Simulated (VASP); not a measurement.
# PbSe (I4/mmm) in VASP: single point with LDA

Aim: the single point of PbSe with LDA.

Everything below comes from runs of VASP 6.6.1. Logs are shortened: lines on timing, memory, paths and dates and some standing lists are left out, and cuts for length are marked.

### 1 Starting point

It takes space group I4/mmm (No. 139, tetragonal). Conventional cell: a = 4.194 Å, b = 4.194 Å, c = 6.235 Å, α = 90.00°, β = 90.00°, γ = 90.00°. Around Pb (site symmetry 4/mmm) lie 6 Se at 2.97 to 3.12 Å. Se (site symmetry 4/mmm) has 6 Pb at 2.97 to 3.12 Å as nearest neighbours.

The cell was built by a generator and isn't the measured one.

### 2 Single point, LDA

The input, INCAR:

```
  PREC = Accurate
  ENCUT = 520
  EDIFF = 1E-6
  ISMEAR = -1
  SIGMA = 0.02
  LREAL = False
  LASPH = True
  NELM = 80
  ALGO = Normal
  ISIF = 2
  LWAVE = False
  LCHARG = False
  NBANDS = 28
```

The input, KPOINTS:

```
Automatic mesh
0
Gamma
  8 8 6
```

The input, POSCAR:

```
PbSe
1.0
    4.1942038726      0.0000000000      0.0000000000
    0.0000000000      4.1942038726      0.0000000000
    0.0000000000      0.0000000000      6.2351800000
Pb Se
2 2
Direct
    0.0000000000      0.0000000000      0.0000000000
    0.5000000000      0.5000000000      0.5000000000
    0.5000000000      0.5000000000      0.0000000000
    0.0000000000      0.0000000000      0.5000000000
```

Potentials or basis: VASP PAW LDA potentials, release 64 (Pb_d, Se).

Run with:

```sh
$ cat potpaw_LDA.64/Pb_d/POTCAR potpaw_LDA.64/Se/POTCAR > POTCAR
$ mpirun -np 1 vasp_std > vasp.out
```

OUTCAR:

```text
PREC = Accurate
   ENCUT = 520
   EDIFF = 1E-6
   ISMEAR = -1
   LREAL = False
   LASPH = True
   NELM = 80
   ISIF = 2

 ion  position               nearest neighbor table
   1  0.000  0.000  0.000-   3 2.97   3 2.97   3 2.97   3 2.97   4 3.12   4 3.12
   2  0.500  0.500  0.500-   4 2.97   4 2.97   4 2.97   4 2.97   3 3.12   3 3.12
   3  0.500  0.500  0.000-   1 2.97   1 2.97   1 2.97   1 2.97   2 3.12   2 3.12
   4  0.000  0.000  0.500-   2 2.97   2 2.97   2 2.97   2 2.97   1 3.12   1 3.12

  LATTYP: Found a simple tetragonal cell.
 ALAT       =     4.1942038726
 C/A-ratio  =     1.4866182449

  Lattice vectors:

 A1 = (   4.1942038726,   0.0000000000,   0.0000000000)
 A2 = (   0.0000000000,   4.1942038726,   0.0000000000)
 A3 = (   0.0000000000,   0.0000000000,   6.2351800000)

Analysis of symmetry for initial positions (statically):
=====================================================================
 Subroutine PRICEL returns following result:

  LATTYP: Found a body centered tetragonal cell.
 ALAT       =     4.1942038726
 C/A-ratio  =     1.4866182449

  Lattice vectors:

 A1 = (   2.0971019363,  -2.0971019363,  -3.1175900000)
 A2 = (  -2.0971019363,   2.0971019363,  -3.1175900000)
 A3 = (   2.0971019363,   2.0971019363,   3.1175900000)

   2 primitive cells build up your supercell.

 Routine SETGRP: Setting up the symmetry group for a
 simple tetragonal supercell.

 Subroutine GETGRP returns: Found 16 space group operations
 (whereof 16 operations were pure point group operations)
 out of a pool of 16 trial point group operations.

The static configuration has the point symmetry D_4h.

Analysis of symmetry for dynamics (positions and initial velocities):
=====================================================================
 Subroutine PRICEL returns following result:

  LATTYP: Found a body centered tetragonal cell.
 ALAT       =     4.1942038726
 C/A-ratio  =     1.4866182449

  Lattice vectors:

 A1 = (   2.0971019363,  -2.0971019363,  -3.1175900000)
 A2 = (  -2.0971019363,   2.0971019363,  -3.1175900000)
 A3 = (   2.0971019363,   2.0971019363,   3.1175900000)

   2 primitive cells build up your supercell.

 Routine SETGRP: Setting up the symmetry group for a
 simple tetragonal supercell.

 Subroutine GETGRP returns: Found 16 space group operations
 (whereof 16 operations were pure point group operations)
 out of a pool of 16 trial point group operations.

The dynamic configuration has the point symmetry D_4h.

 Subroutine INISYM returns: Found 16 space group operations
 (whereof 16 operations are pure point group operations),
 and found     2 'primitive' translations

----------------------------------------------------------------------------------------

                                     Primitive cell

  volume of cell :      54.8426

  direct lattice vectors                    reciprocal lattice vectors
     2.097101936 -2.097101936 -3.117590000     0.238424271  0.000000000 -0.160380294
    -2.097101936  2.097101936 -3.117590000     0.000000000  0.238424271 -0.160380294
     2.097101936  2.097101936  3.117590000     0.238424271  0.238424271  0.000000000

  length of vectors
     4.302910697  4.302910697  4.302910697     0.287346431  0.287346431  0.337182837

  position of ions in fractional coordinates (direct lattice)
     0.000000000  0.000000000  0.000000000
     0.500000000  0.500000000  0.000000000

  ion indices of the primitive-cell ions
   primitive index   ion index
                 1           1
                 2           4

----------------------------------------------------------------------------------------

 KPOINTS: Automatic mesh

Automatic generation of k-mesh.
 Grid dimensions read from file:
 generate k-points for:    8    8    6

 Generating k-lattice:

  Cartesian coordinates                     Fractional coordinates (reciprocal lattice)
     0.029803034  0.000000000  0.000000000     0.125000000  0.000000000  0.000000000
     0.000000000  0.029803034  0.000000000     0.000000000  0.125000000  0.000000000
     0.000000000  0.000000000  0.026730049     0.000000000  0.000000000  0.166666667

  Length of vectors
     0.029803034  0.029803034  0.026730049

  Shift w.r.t. Gamma in fractional coordinates (k-lattice)
     0.000000000  0.000000000  0.000000000

 Subroutine IBZKPT returns following result:
 ===========================================

 Found     60 irreducible k-points:

 Following reciprocal coordinates:
            Coordinates               Weight
  0.000000  0.000000  0.000000      1.000000
  0.125000  0.000000  0.000000      4.000000
  0.250000  0.000000  0.000000      4.000000
  0.375000  0.000000  0.000000      4.000000
  0.500000  0.000000  0.000000      2.000000
  0.125000  0.125000  0.000000      4.000000
[... 16 lines left out ...]
  0.375000  0.125000  0.166667     16.000000
  0.500000  0.125000  0.166667      8.000000
 [... further k-points ...]
   k-points           NKPTS =     60   k-points in BZ     NKDIM =     60   number of bands    NBANDS=     28
   number of dos      NEDOS =    301   number of ions     NIONS =      4
   total plane-waves  NPLWV =  49152
   dimension x,y,z NGX =    32 NGY =   32 NGZ =   48
   dimension x,y,z NGXF=    64 NGYF=   64 NGZF=   96
   ions per type =               2   2
   NGX,Y,Z   is equivalent  to a cutoff of  12.68, 12.68, 12.80 a.u.
   NGXF,Y,Z  is equivalent  to a cutoff of  25.37, 25.37, 25.60 a.u.
 SYSTEM =  unknown system
   PREC   = accura    normal or accurate (medium, high low for compatibility)
   ISTART =      0    job   : 0-new  1-cont  2-samecut
   ICHARG =      2    charge: 1-file 2-atom 10-const
   ISPIN  =      1    spin polarized calculation?
   LNONCOLLINEAR =      F non collinear calculations
   LSORBIT =      F    spin-orbit coupling
   LASPH  =      T    aspherical Exc in radial PAW
   ENCUT  =  520.0 eV  38.22 Ry    6.18 a.u.   7.80  7.80 11.59*2*pi/ulx,y,z
   NELM   =     80;   NELMIN=  2; NELMDL= -5     # of ELM steps
   EDIFF  = 0.1E-05   stopping-criterion for ELM
   LREAL  =      F    real-space projection
   EDIFFG = 0.1E-04   stopping-criterion for IOM
   NSW    =      0    number of steps for IOM
   IBRION =     -1    ionic relax: 0-MD 1-quasi-New 2-CG
   NFREE  =      0    steps in history (QN), initial steepest desc. (CG)
   ISIF   =      2    stress and relaxation
   ISYM   =      2    0-nonsym 1-usesym 2-fastsym
   POTIM  = 0.5000    time-step for ionic-motion
   TEBEG  =    0.0;   TEEND  =   0.0 temperature during run
   PSTRESS=    0.0 pullay stress
   NELECT =      40.0000    total number of electrons
   NUPDOWN=      -1.0000    fix difference up-down
   EMIN   =  10.00;   EMAX   =-10.00  energy-range for DOS
   EFERMI =   0.00;   METHOD = LEGACY
   ISMEAR =    -1;   SIGMA  =   0.02  broadening in eV -4-tet -1-fermi 0-gaus
   EFERMI_NEDOS =   21; number of points for ismear=-14 and -15
   IALGO  =     38    algorithm
   IMIX   =      4    mixing-type and parameters
     AMIX     =   0.40;   BMIX     =  1.00
     AMIX_MAG =   1.60;   BMIX_MAG =  1.00
  volume/ion in A,a.u.               =      27.42       185.05
  Fermi-wavevector in a.u.,A,eV,Ry     =   1.169622  2.210265 18.612978  1.368015
  Thomas-Fermi vector in A             =   2.306092
   LORBIT       =      0    0 simple, 1 ext, 2 COOP (PROOUT), +10 PAW based schemes
   GGA     = CA    functional components
   LHFCALC =     F    Hartree Fock is set to
   AEXX    =    0.0000 exact exchange contribution
   IVDW    =     0    specifies the selected vdW correction
   LEPSILON=     F    determine dielectric tensor
   LRPA    =     F    only Hartree local field effects (RPA)
 non-spin polarized calculation
  energy-cutoff  :      520.00
  volume of cell :      109.69
 maximum number of plane-waves:      2978
 NGX is ok and might be reduce to    32
   NGX = 15   NGY = 15   NGZ = 23

 number of electron      39.9999990 magnetization

 Free energy of the ion-electron system (eV)
  ---------------------------------------------------
  ext. energy  EPLUGINS =         0.00000000
  ---------------------------------------------------
  free energy    TOTEN  =       -18.83743374 eV

  energy without entropy =      -18.83705522  energy(sigma->0) =      -18.83724448

 E-fermi :   5.5465     XC(G=0): -10.0439

 val. band max:        5.5146529019   @ k =   0.5000   0.0000   0.5000
 cond. band min:       5.5783787153   @ k =   0.5000   0.0000   0.5000
 fundamental gap:      0.0637258134
 Fermi energy:         5.5465160046

 k-point     1 :       0.0000    0.0000    0.0000
  band No.  band energies     occupation
      1     -11.5509      2.00000
      2     -11.4032      2.00000
      3     -11.3957      2.00000
      4     -11.3824      2.00000
      5     -11.3824      2.00000
      6     -11.3762      2.00000
[... 20 lines left out ...]
     27      11.3525      0.00000
     28      11.6750      0.00000

 k-point     2 :       0.1250    0.0000    0.0000
  band No.  band energies     occupation
      1     -11.5378      2.00000
      2     -11.4012      2.00000
      3     -11.3896      2.00000
      4     -11.3831      2.00000
      5     -11.3804      2.00000
      6     -11.3791      2.00000
[... 20 lines left out ...]
     27      11.0216      0.00000
     28      11.6955      0.00000

 k-point     3 :       0.2500    0.0000    0.0000
  band No.  band energies     occupation
      1     -11.5046      2.00000
      2     -11.4019      2.00000
      3     -11.3902      2.00000
      4     -11.3840      2.00000
      5     -11.3775      2.00000
      6     -11.3745      2.00000
[... 20 lines left out ...]
     27      11.4220      0.00000
     28      11.8217      0.00000

 k-point     4 :       0.3750    0.0000    0.0000
  band No.  band energies     occupation
      1     -11.4653      2.00000
      2     -11.4115      2.00000
      3     -11.4003      2.00000
      4     -11.3935      2.00000
      5     -11.3824      2.00000
      6     -11.3660      2.00000
[... 20 lines left out ...]
     27      12.4470      0.00000
     28      12.8887      0.00000

 k-point     5 :       0.5000    0.0000    0.0000
  band No.  band energies     occupation
      1     -11.4325      2.00000
      2     -11.4325      2.00000
      3     -11.4023      2.00000
      4     -11.4023      2.00000
      5     -11.3758      2.00000
      6     -11.3758      2.00000
[... 20 lines left out ...]
     27      13.4058      0.00000
     28      13.4076      0.00000

 k-point     6 :       0.1250    0.1250    0.0000
  band No.  band energies     occupation
      1     -11.5273      2.00000
      2     -11.3997      2.00000
      3     -11.3860      2.00000
      4     -11.3851      2.00000
      5     -11.3835      2.00000
      6     -11.3762      2.00000
[... 463 lines left out ...]
      5     -11.3825      2.00000
      6     -11.3714      2.00000
[... 20 lines left out ...]
     27      11.5022      0.00000
     28      11.8057      0.00000

 k-point    22 :       0.2500    0.1250    0.1667
  band No.  band energies     occupation
      1     -11.4919      2.00000
      2     -11.4096      2.00000
      3     -11.3963      2.00000
      4     -11.3857      2.00000
      5     -11.3855      2.00000
      6     -11.3672      2.00000
[... 20 lines left out ...]
     27      11.0563      0.00000
     28      12.2753      0.00000

 k-point    23 :       0.3750    0.1250    0.1667
  band No.  band energies     occupation
      1     -11.4668      2.00000
      2     -11.4297      2.00000
      3     -11.3978      2.00000
      4     -11.3977      2.00000
      5     -11.3859      2.00000
      6     -11.3717      2.00000
[... 20 lines left out ...]
     27      11.2295      0.00000
     28      13.0132      0.00000

 k-point    24 :       0.5000    0.1250    0.1667
  band No.  band energies     occupation
      1     -11.4477      2.00000
      2     -11.4477      2.00000
      3     -11.4003      2.00000
      4     -11.4003      2.00000
      5     -11.3815      2.00000
      6     -11.3815      2.00000
[... 20 lines left out ...]
     27      11.9697      0.00000
     28      11.9697      0.00000

 [... further k-points ...]

------------------------ aborting loop because EDIFF is reached ----------------------------------------

  FORCE on cell =-STRESS in cart. coord.  units (eV):
  Direction    XX          YY          ZZ          XY          YZ          ZX
  --------------------------------------------------------------------------------------
  -------------------------------------------------------------------------------------
  Total        1.9997902      1.9997902     -2.4361385      0.0000000      0.0000000      0.0000000
  in kB       29.2110346     29.2110346    -35.5847972      0.0000000      0.0000000      0.0000000
  external PRESSURE =       7.6124240 kB  Pullay stress =       0.0000000 kB

 VOLUME and BASIS-vectors are now :
 -----------------------------------------------------------------------------
  energy-cutoff  :      520.00
  volume of cell :      109.69
      direct lattice vectors                 reciprocal lattice vectors
     4.194203873  0.000000000  0.000000000     0.238424271  0.000000000  0.000000000
     0.000000000  4.194203873  0.000000000     0.000000000  0.238424271  0.000000000
     0.000000000  0.000000000  6.235180000     0.000000000  0.000000000  0.160380294

 POSITION                                       TOTAL-FORCE (eV/Angst)
 -----------------------------------------------------------------------------------
      0.00000      0.00000      0.00000         0.000000      0.000000     -0.000000
      2.09710      2.09710      3.11759        -0.000000     -0.000000      0.000000
      2.09710      2.09710      0.00000         0.000000      0.000000     -0.000000
      0.00000      0.00000      3.11759         0.000000      0.000000     -0.000000
 -----------------------------------------------------------------------------------
    total drift:                                0.000000      0.000000     -0.000000

  FREE ENERGIE OF THE ION-ELECTRON SYSTEM (eV)
  ---------------------------------------------------
  free  energy   TOTEN  =       -18.8374337440 eV

  energy  without entropy=      -18.8370552237  energy(sigma->0) =      -18.83724448
```

Wall time 69 s (1 thread of Intel Xeon 6975P-C (Granite Rapids), shared host); peak memory 0.28 GiB.

What came out:

```yaml
Free_energy: -18.8374 eV
Pressure: 0.8 GPa
Band_gap_on_the_k_mesh: 0.06 eV
```

Levels at points of the mesh, in eV from the valence-band top:
```
           k point  band 16  band 17  band 18  band 19  band 20  band 21  band 22  band 23  band 24  band 25
(0.00, 0.00, 0.00)    -3.50    -3.50    -2.26    -2.26    -1.83     3.53     3.92     5.08     5.08     5.70
(0.50, 0.00, 0.00)    -3.69    -1.70    -1.70    -0.59    -0.59     1.21     1.21     2.02     2.02     3.83
(0.50, 0.50, 0.00)    -5.47    -3.87    -3.87    -3.34    -3.34     3.33     3.33     4.98     4.98     6.17
(0.00, 0.00, 0.50)    -2.92    -2.92    -2.92    -2.21    -2.21     2.26     2.26     4.34     4.34     5.07
(0.50, 0.00, 0.50)    -1.74    -1.58    -1.58     0.00     0.00     0.06     0.06     1.36     1.36     1.62
(0.50, 0.50, 0.50)    -4.78    -4.78    -4.78    -1.14    -1.14     1.54     1.54     4.96     4.96     4.96
```

Caveat: spin-orbit coupling is left out, which as a rule narrows the gap of such compounds by several tenths of an eV. A k mesh can miss the band edges.
